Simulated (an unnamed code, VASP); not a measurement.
# Cross-check of CoO between VASP and the unnamed code

Wanted: the spread between two codes on one cell, functional and k mesh. The cell is taken from a series of runs on this material, whose earlier steps may have relaxed, scaled, displaced or heated it; both programs get it as it stands.

Calculated with the unnamed code; plane waves, with VASP 6.6.1 beside it; PBE, DFT+U.

**1. The starting structure**

The structure is cubic, space group Fm-3m (No. 225). The conventional cell has a = 4.263 Å, b = 4.263 Å, c = 4.263 Å, α = 90.00°, β = 90.00°, γ = 90.00°. Nearest to Co lie 6 O at 2.13 Å. Nearest to O lie 6 Co at 2.13 Å. Farther neighbours and most contacts between anions are not listed.

As a file:

```cif
data_structure
_symmetry_space_group_name_H-M 'Fm-3m'
_symmetry_Int_Tables_number 225
_cell_length_a 4.2630
_cell_length_b 4.2630
_cell_length_c 4.2630
_cell_angle_alpha 90.000
_cell_angle_beta 90.000
_cell_angle_gamma 90.000
_cell_volume 77.47
loop_
_atom_site_label
_atom_site_type_symbol
_atom_site_symmetry_multiplicity
_atom_site_Wyckoff_symbol
_atom_site_fract_x
_atom_site_fract_y
_atom_site_fract_z
_atom_site_occupancy
Co1 Co 4 a 0.00000 0.00000 0.00000 1
O1 O 4 b 0.50000 0.00000 0.00000 1
```

**2. The unnamed code: single point, PBE, DFT+U**

The unnamed code runs on its default PAW (the set named soft_2) files.

A single point takes one fixed geometry, so differences don't come from the geometry; what else differs is listed under the comparison.

The input, input.yaml:

```yaml
crystal:
  lattice:
    - [0.0, 2.1315, 2.1315]
    - [0.0, 2.1315, -2.1315]
    - [-6.3945, -2.1315, 0.0]
  atoms:
    - { symbol: Co, position: [0.0, 0.0, 0.0], spin: 3.0 }
    - { symbol: Co, position: [0.333333333, 0.333333333, 0.666666667], spin: 3.0 }
    - { symbol: Co, position: [0.666666667, 0.666666667, 0.333333333], spin: -3.0 }
    - { symbol: O, position: [0.833333333, 0.833333333, 0.666666667] }
    - { symbol: O, position: [0.166666667, 0.166666667, 0.333333333] }
    - { symbol: O, position: [0.5, 0.5, 0.0] }
magnetization:
  spin_polarized: true
kpoints:
  mp_grid: { grid: [9, 9, 9] }
hamiltonian:
  xc: pbe
  hubbard:
    sites:
      - { species: Co, l: d, u_eff: 5.66 }
      - { site: 0, l: d, u_eff: 5.66, starting_ns: [{ spin: up, occupation_matrix: co1_major }, { spin: down, occupation_matrix: co1_minor }] }
      - { site: 1, l: d, u_eff: 5.66, starting_ns: [{ spin: up, occupation_matrix: co1_major }, { spin: down, occupation_matrix: co1_minor }] }
      - { site: 2, l: d, u_eff: 5.66, starting_ns: [{ spin: up, occupation_matrix: co1_minor }, { spin: down, occupation_matrix: co1_major }] }
    projectors: ortho-atomic
    occupation_matrices:
      co1_major:
        matrix:
          - [0.997, 0.0, 0.0, 0.0, 0.0]
          - [0.0, 0.999, 0.0, 0.0, 0.0]
          - [0.0, 0.0, 0.999, 0.0, 0.0]
          - [0.0, 0.0, 0.0, 0.997, 0.0]
          - [0.0, 0.0, 0.0, 0.0, 0.999]
      co1_minor:
        matrix:
          - [0.154, 0.073, -0.073, 0.0, 0.146]
          - [0.073, 0.65, 0.306, 0.126, 0.306]
          - [-0.073, 0.306, 0.65, 0.126, -0.306]
          - [0.0, 0.126, 0.126, 0.154, 0.0]
          - [0.146, 0.306, -0.306, 0.0, 0.65]
scf:
  occupations: { method: fermi_dirac, width: 0.05 }
output:
  eigenvalues: true
```

The run is started by

```
> dft run input.yaml --threads 4 --pin off --max-ram 8192MiB --backend cpu --events-out ev --progress --plain --runs-dir out
```

Numbers of over 12 decimals in the logs are rounded to 6 here.

Log:

```text
Warning: crystal.symmetry: narrowed to the stabiliser of the occupation matrices — unitary ops 16 → 2; lowered by the specified shells (site 0, l: d), (site 1, l: d), (site 2, l: d); largest admitted image defect 4.4e-16, smallest excluded 4.4e-4 — at a rounding scale rather than a splitting's, so precision (not physics) most likely lowered the group: (i) a fixed point transcribed at too few decimals — re-emit the block at full precision (to 7 decimals or more, rounded to nearest) from a symmetrised source (a converged report's `n_mat` / `n_mat_spinor`) (of a frozen-density pass: in the run whose state it reads); [rest of the remark cut]
Engine: dft, aarch64-unknown-linux-gnu
Pseudopotentials: kind: paw
Pseudopotential: Co, paw, valence charge 17, recommended cutoff 420 eV (normal), Co.paw
Pseudopotential: O, paw, valence charge 6, recommended cutoff 420 eV (normal), O.paw
Functional definition: PBE
  parameter kappa = 0.804
  parameter beta = 0.066725
  exchange = pbe_x(kappa = kappa, mu = beta*pi^2/3)
  correlation = pbe_c(beta = beta)
Crystal: 6 atoms, lattice volume = 58.104 Å³
Basis set: ecut = 420 eV, 1097 PW (Γ)
Bands: 47, of which v1, the nominal top of the filled ones, is band 35 counted from 1 (34 counted from 0)
Symmetry: 2 space group operations
k-points: 365 of 729
Non-local potential: Co, projectors of the file, l = 0: 3, l = 1: 2, l = 2: 3, l = 3: 1
Non-local potential: O, projectors of the file, l = 0: 2, l = 1: 2, l = 2: 1
PAW form: soft (Blöchl's): semilocal exchange-correlation on the pseudo side does not see the compensation charge
PAW one-centre angular grid: Co, 590 points (default); XC on 64 Gauss nodes
PAW one-centre angular grid: O, 110 points (default); XC on 64 Gauss nodes
Initial density: superposition of atomic densities (chi_scale 0.1, normalization cell, long waves kept (reshape's long-wave potential 0.00 eV rms))
Starting moments: Σ|m| = 9 μB on 3 of 6 sites
Initial wavefunctions: pseudopotential atomic-orbital guess
Functional: x = pbe(κ = 0.804, μ = 0.219515), c = pbe(β = 0.066725)
SCF iter   1: F=—  HF=-17073.841582 eV  |F-HF|=—  |Δ(HF+E_count)|=         —  Δρ=1.25e-1 (↑1.06e-1 ↓1.25e-1)  dr2=1.61e1  dr2_m=1.34e0  M=2.990 μB ∫|m|=8.168 μB  β_m=0.30  ethr=3.10e-3  ⟨swp⟩=5.3  Hψ=112616  notcnv=0  defer=72
preconditioner: auto → Kerker (q_TF=auto, 2.808 Å⁻¹)  [metal: Δε(μ)=0.005 eV  Ē_g=13.534 eV  σ=0.050 eV  W_gap=0.02  n_scr=20 (ndim 8)  ℏωp=32.7 eV  f_vac=0.000  D(μ)=0.29/eV (n_scr^D=0)]
spin=Collinear: Kerker preconditioning applied to the charge; magnetization (m = ρ↑ − ρ↓) channel mixes plain (no charge-response kernel on spin).
SCF iter   2: F=—  HF=-17072.084184 eV  |F-HF|=—  |Δ(HF+E_count)|=    1.76e0  Δρ=6.11e-2 (↑5.00e-2 ↓6.11e-2)  dr2=1.64e0  dr2_m=7.38e-1  M=3.000 μB ∫|m|=8.603 μB  β_m=1.00  ethr=3.10e-3  ⟨swp⟩=3.0  Hψ=76135  notcnv=0  defer=3002
preconditioner: auto → Resta (q_TF=auto, 2.808 Å⁻¹)  ε∞=6.8  [insulator: Δε(μ)=1.793 eV  Ē_g=13.530 eV  σ=0.050 eV  W_gap=1.00  n_scr=20 (ndim 8)  ℏωp=32.7 eV  f_vac=0.000  D(μ)=0.00/eV (n_scr^D=0)  ε∞_Penn≈6.8]
spin=Collinear: Resta preconditioning applied to the charge; magnetization (m = ρ↑ − ρ↓) channel mixes plain (no charge-response kernel on spin).
SCF iter   3: F=—  HF=-17072.455329 eV  |F-HF|=—  |Δ(HF+E_count)|=   3.71e-1  Δρ=2.72e-2 (↑2.72e-2 ↓2.65e-2)  dr2=5.19e-1  dr2_m=1.38e-2  M=3.000 μB ∫|m|=8.679 μB  β_m=1.00  ethr=2.38e-3  ⟨swp⟩=2.5  Hψ=56891  notcnv=0  defer=4456
SCF iter   4: F=—  HF=-17072.744262 eV  |F-HF|=—  |Δ(HF+E_count)|=   2.89e-1  Δρ=8.68e-3 (↑8.37e-3 ↓8.68e-3)  dr2=4.72e-2  dr2_m=2.94e-3  M=3.000 μB ∫|m|=8.713 μB  β_m=1.00  ethr=7.53e-4  ⟨swp⟩=2.1  Hψ=49713  notcnv=0  defer=4456
SCF iter   5: F=—  HF=-17072.941258 eV  |F-HF|=—  |Δ(HF+E_count)|=   1.97e-1  Δρ=2.61e-3 (↑2.55e-3 ↓2.61e-3)  dr2=6.93e-3  dr2_m=1.14e-4  M=3.000 μB ∫|m|=8.717 μB  β_m=0.30  ethr=6.84e-5  ⟨swp⟩=2.1  Hψ=66800  notcnv=0  defer=4488
Mixer restart at iter 5: flushing history
spin-set hold released at iteration 5 (site moments contracting): the magnetisation degrees of freedom join the quasi-Newton model from the next iteration; the mixer history was flushed
SCF iter   6: F=—  HF=-17073.025473 eV  |F-HF|=—  |Δ(HF+E_count)|=   8.42e-2  Δρ=2.29e-3 (↑2.28e-3 ↓2.29e-3)  dr2=6.10e-3  dr2_m=1.16e-4  M=3.000 μB ∫|m|=8.718 μB  β_m=0.65  ethr=1.00e-5  ⟨swp⟩=2.0  Hψ=58465  notcnv=0  defer=4488
SCF iter   7: F=—  HF=-17073.111210 eV  |F-HF|=—  |Δ(HF+E_count)|=   8.57e-2  Δρ=1.31e-3 (↑1.15e-3 ↓1.31e-3)  dr2=1.27e-3  dr2_m=5.01e-5  M=3.000 μB ∫|m|=8.717 μB  β_m=0.56  ethr=8.84e-6  ⟨swp⟩=2.0  Hψ=59956  notcnv=0  defer=4487
SCF iter   8: F=—  HF=-17073.110907 eV  |F-HF|=—  |Δ(HF+E_count)|=   3.03e-4  Δρ=4.21e-4 (↑3.74e-4 ↓4.21e-4)  dr2=1.24e-4  dr2_m=3.25e-5  M=3.000 μB ∫|m|=8.719 μB  β_m=0.78  ethr=1.85e-6  ⟨swp⟩=2.0  Hψ=55710  notcnv=0  defer=4473
SCF iter   9: F=—  HF=-17073.111076 eV  |F-HF|=—  |Δ(HF+E_count)|=   1.69e-4  Δρ=2.17e-4 (↑1.76e-4 ↓2.17e-4)  dr2=2.57e-5  dr2_m=5.65e-6  M=3.000 μB ∫|m|=8.718 μB  β_m=0.89  ethr=1.79e-7  ⟨swp⟩=2.0  Hψ=55014  notcnv=0  defer=4473
[...]
SCF iter  11: F=—  HF=-17073.111137 eV  |F-HF|=—  |Δ(HF+E_count)|=   1.28e-5  Δρ=7.12e-5 (↑6.78e-5 ↓7.12e-5)  dr2=3.33e-6  dr2_m=5.87e-7  M=3.000 μB ∫|m|=8.718 μB  β_m=0.97  ethr=5.53e-9  ⟨swp⟩=2.0  Hψ=55022  notcnv=0  defer=4473
SCF iter  12: F=—  HF=-17073.111144 eV  |F-HF|=—  |Δ(HF+E_count)|=   7.24e-6  Δρ=5.69e-5 (↑5.69e-5 ↓4.70e-5)  dr2=2.80e-6  dr2_m=1.59e-7  M=3.000 μB ∫|m|=8.718 μB  β_m=0.95  ethr=4.83e-9  ⟨swp⟩=2.0  Hψ=55064  notcnv=0  defer=4473
SCF iter  13: F=—  HF=-17073.111147 eV  |F-HF|=—  |Δ(HF+E_count)|=   2.33e-6  Δρ=3.20e-5 (↑3.20e-5 ↓2.99e-5)  dr2=7.16e-7  dr2_m=7.89e-8  M=3.000 μB ∫|m|=8.718 μB  β_m=0.98  ethr=4.06e-9  ⟨swp⟩=2.0  Hψ=54274  notcnv=0  defer=4473
SCF iter  14: F=—  HF=-17073.111148 eV  |F-HF|=—  |Δ(HF+E_count)|=   1.47e-6  Δρ=2.47e-5 (↑2.47e-5 ↓2.26e-5)  dr2=4.59e-7  dr2_m=7.83e-8  M=3.000 μB ∫|m|=8.718 μB  β_m=0.99  ethr=1.04e-9  ⟨swp⟩=2.0  Hψ=54292  notcnv=0  defer=4473
SCF iter  15: F=—  HF=-17073.111151 eV  |F-HF|=—  |Δ(HF+E_count)|=   2.50e-6  Δρ=2.14e-5 (↑2.14e-5 ↓1.56e-5)  dr2=1.92e-7  dr2_m=6.62e-8  M=3.000 μB ∫|m|=8.718 μB  β_m=0.99  ethr=6.65e-10  ⟨swp⟩=2.0  Hψ=51737  notcnv=0  defer=4473
SCF iter  16: F=—  HF=-17073.111152 eV  |F-HF|=—  |Δ(HF+E_count)|=   1.78e-6  Δρ=2.15e-5 (↑2.15e-5 ↓1.53e-5)  dr2=2.31e-7  dr2_m=6.15e-8  M=3.000 μB ∫|m|=8.718 μB  β_m=0.89  ethr=1.45e-10  ⟨swp⟩=8.9  Hψ=129708  notcnv=0
SCF iter  17: F=—  HF=-17073.111156 eV  |F-HF|=—  |Δ(HF+E_count)|=   3.40e-6  Δρ=1.83e-5 (↑1.83e-5 ↓1.18e-5)  dr2=8.55e-8  dr2_m=5.52e-8  M=3.000 μB ∫|m|=8.718 μB  β_m=0.34  ethr=1.45e-10  ⟨swp⟩=2.0  Hψ=107573  notcnv=0
SCF iter  18: F=—  HF=-17073.111158 eV  |F-HF|=—  |Δ(HF+E_count)|=   2.66e-6  Δρ=1.66e-5 (↑1.66e-5 ↓1.07e-5)  dr2=6.09e-8  dr2_m=4.71e-8  M=3.000 μB ∫|m|=8.718 μB  β_m=0.32  ethr=1.24e-10  ⟨swp⟩=4.0  Hψ=103741  notcnv=0
SCF iter  19: F=—  HF=-17073.111163 eV  |F-HF|=—  |Δ(HF+E_count)|=   4.81e-6  Δρ=1.21e-5 (↑1.21e-5 ↓8.86e-6)  dr2=7.01e-8  dr2_m=2.28e-8  M=3.000 μB ∫|m|=8.718 μB  β_m=0.76  ethr=8.82e-11  ⟨swp⟩=4.1  Hψ=112001  notcnv=0
SCF iter  20: F=-17073.111168 eV  HF=-17073.111168 eV  |F-HF|=4.52e-8  |Δ(HF+E_count)|=   4.62e-6  Δρ=7.47e-6 (↑7.47e-6 ↓6.84e-6)  dr2=4.76e-8  dr2_m=6.76e-9  M=3.000 μB ∫|m|=8.719 μB  ethr=8.82e-11  ⟨swp⟩=5.7  Hψ=120957  notcnv=0
SCF 1 converged in 20 iterations: F = -17073.111168 eV  dr2 = 4.76e-8
  greatest PAW one-centre occupation: 1.004 electrons in one spin orbital (limit 2), on the Co atom at site 2 (counted from 0), in its partial waves of l = 1
SCF converged after 20 iterations
Magnetization: 3.0000 μB (36.0000 up, 33.0000 down)
Absolute magnetization: 8.7144 μB (∫|ρ↑−ρ↓|, with the PAW one-centre terms)
Spin contamination: 2.9822 ħ² per cell (⟨S²⟩ above its minimum at these occupations)
Per-site moments (μB) at R_I (Å): [(2.633344, 0.879244), (2.633344, 0.879244), (-2.623817, 0.87924375), (0.113931, 0.879244), (-0.050881, 0.87924375), (0.113931, 0.879244)]
Free energy (F): -17073.111168 eV
Harris-Foulkes:  -17073.111168 eV  (|F-HF|=4.52e-8)
Internal energy: -17073.111168 eV  (E = F + TS)
E sigma→0 (E₀):  -17073.111168 eV
Fermi energy:    14.212159 eV
--- Per-component energies (eV) ---
  E_band       = -980.487559
  E_kinetic    = 1851.508907
  E_local      = -10301.456921  (includes V_loc(G=0)·N_el)
  E_nonlocal   = 1543.276850
  E_hartree    = 4224.610694
  E_xc         = -686.748270
  E_vxc        = -882.447553  (∫ρ·V_xc dr)
  E_hubbard    = 2.267024  (on-site DFT+U / exact-exchange correction)
  E_vhub       = -57.049908  (the Hubbard potential's part of the band-sum identity)
  E_paw        = -5030.381879  (= ΣΔE_a)
  E_vpaw       = -1583.542952  (= ΣTr[D̂ρ^β])
  E_aug_tail   = 0.007626  (compensation charges beyond the density's cutoff)
  E_ewald      = -8676.195198
  E_smearing   = -0.000000  (= −TS)
  E_closure    = -0.000000  (closes the sum)
  Σ components = -17073.111168   (vs F -17073.111168, Δ=0.00e0)
--- Specified on-site occupations, and those of the state reported ---
  electrons in the specified blocks: 21.7470 specified, 21.7611 found
  site 2 (l=d) ↑: largest change of an orbital's occupation 0.0159; electrons 2.2580 specified, 2.2679 found; spectral distance 0.0100
  site 0 (l=d) ↓: largest change of an orbital's occupation 0.0079; electrons 2.2580 specified, 2.2630 found; spectral distance 0.0053
  site 1 (l=d) ↓: largest change of an orbital's occupation 0.0079; electrons 2.2580 specified, 2.2630 found; spectral distance 0.0053
  site 2 (l=d) ↓: largest change of an orbital's occupation 0.0015; electrons 4.9910 specified, 4.9878 found; spectral distance 0.0022
  site 0 (l=d) ↑: largest change of an orbital's occupation 0.0009; electrons 4.9910 specified, 4.9897 found; spectral distance 0.0012
  site 1 (l=d) ↑: largest change of an orbital's occupation 0.0009; electrons 4.9910 specified, 4.9897 found; spectral distance 0.0012
--- Band table (eV; the first three rows and the last of 730) ---
  k-point 0 ↑: bands = [... 31 lower, 10.8927, 11.1738, 11.3340, 11.3592, 11.3700, 15.0213, 16.1083, 16.3625, ... 8 higher]
  k-point 1 ↑: bands = [... 31 lower, 10.8307, 11.2503, 11.2761, 11.3521, 11.3795, 15.1850, 16.1080, 16.3624, ... 8 higher]
  k-point 2 ↑: bands = [... 31 lower, 10.9454, 11.1324, 11.3515, 11.3534, 11.4077, 15.6024, 16.1125, 16.3622, ... 8 higher]
  k-point 364 ↓: bands = [... 31 lower, 11.9765, 12.8216, 16.5298, 16.6555, 17.0288, 17.5591, 17.7613, 17.9234, ... 8 higher]
Occupation matrices written to <dir>
```

Run time: 52 s. Hardware: 4 threads of Arm Neoverse V2, shared host; peak memory 1.7 GiB.

(Continued in part 2 of 2.)

[Lines on the potential files, build, host, timing and source positions are cut from VASP's logs without a mark.]

[Logs are printed without paths, hosts, clocks, repeated set-up lines and the standing remarks that a program may print on its own settings, such as how far it seeks lower states.]

[Hosts, paths, dates, database ids (printed as entryN), source tags and the programs' standing remarks are cut or masked in the printed files.]

[VASP runs that did not converge can be left out without a line of their own.]
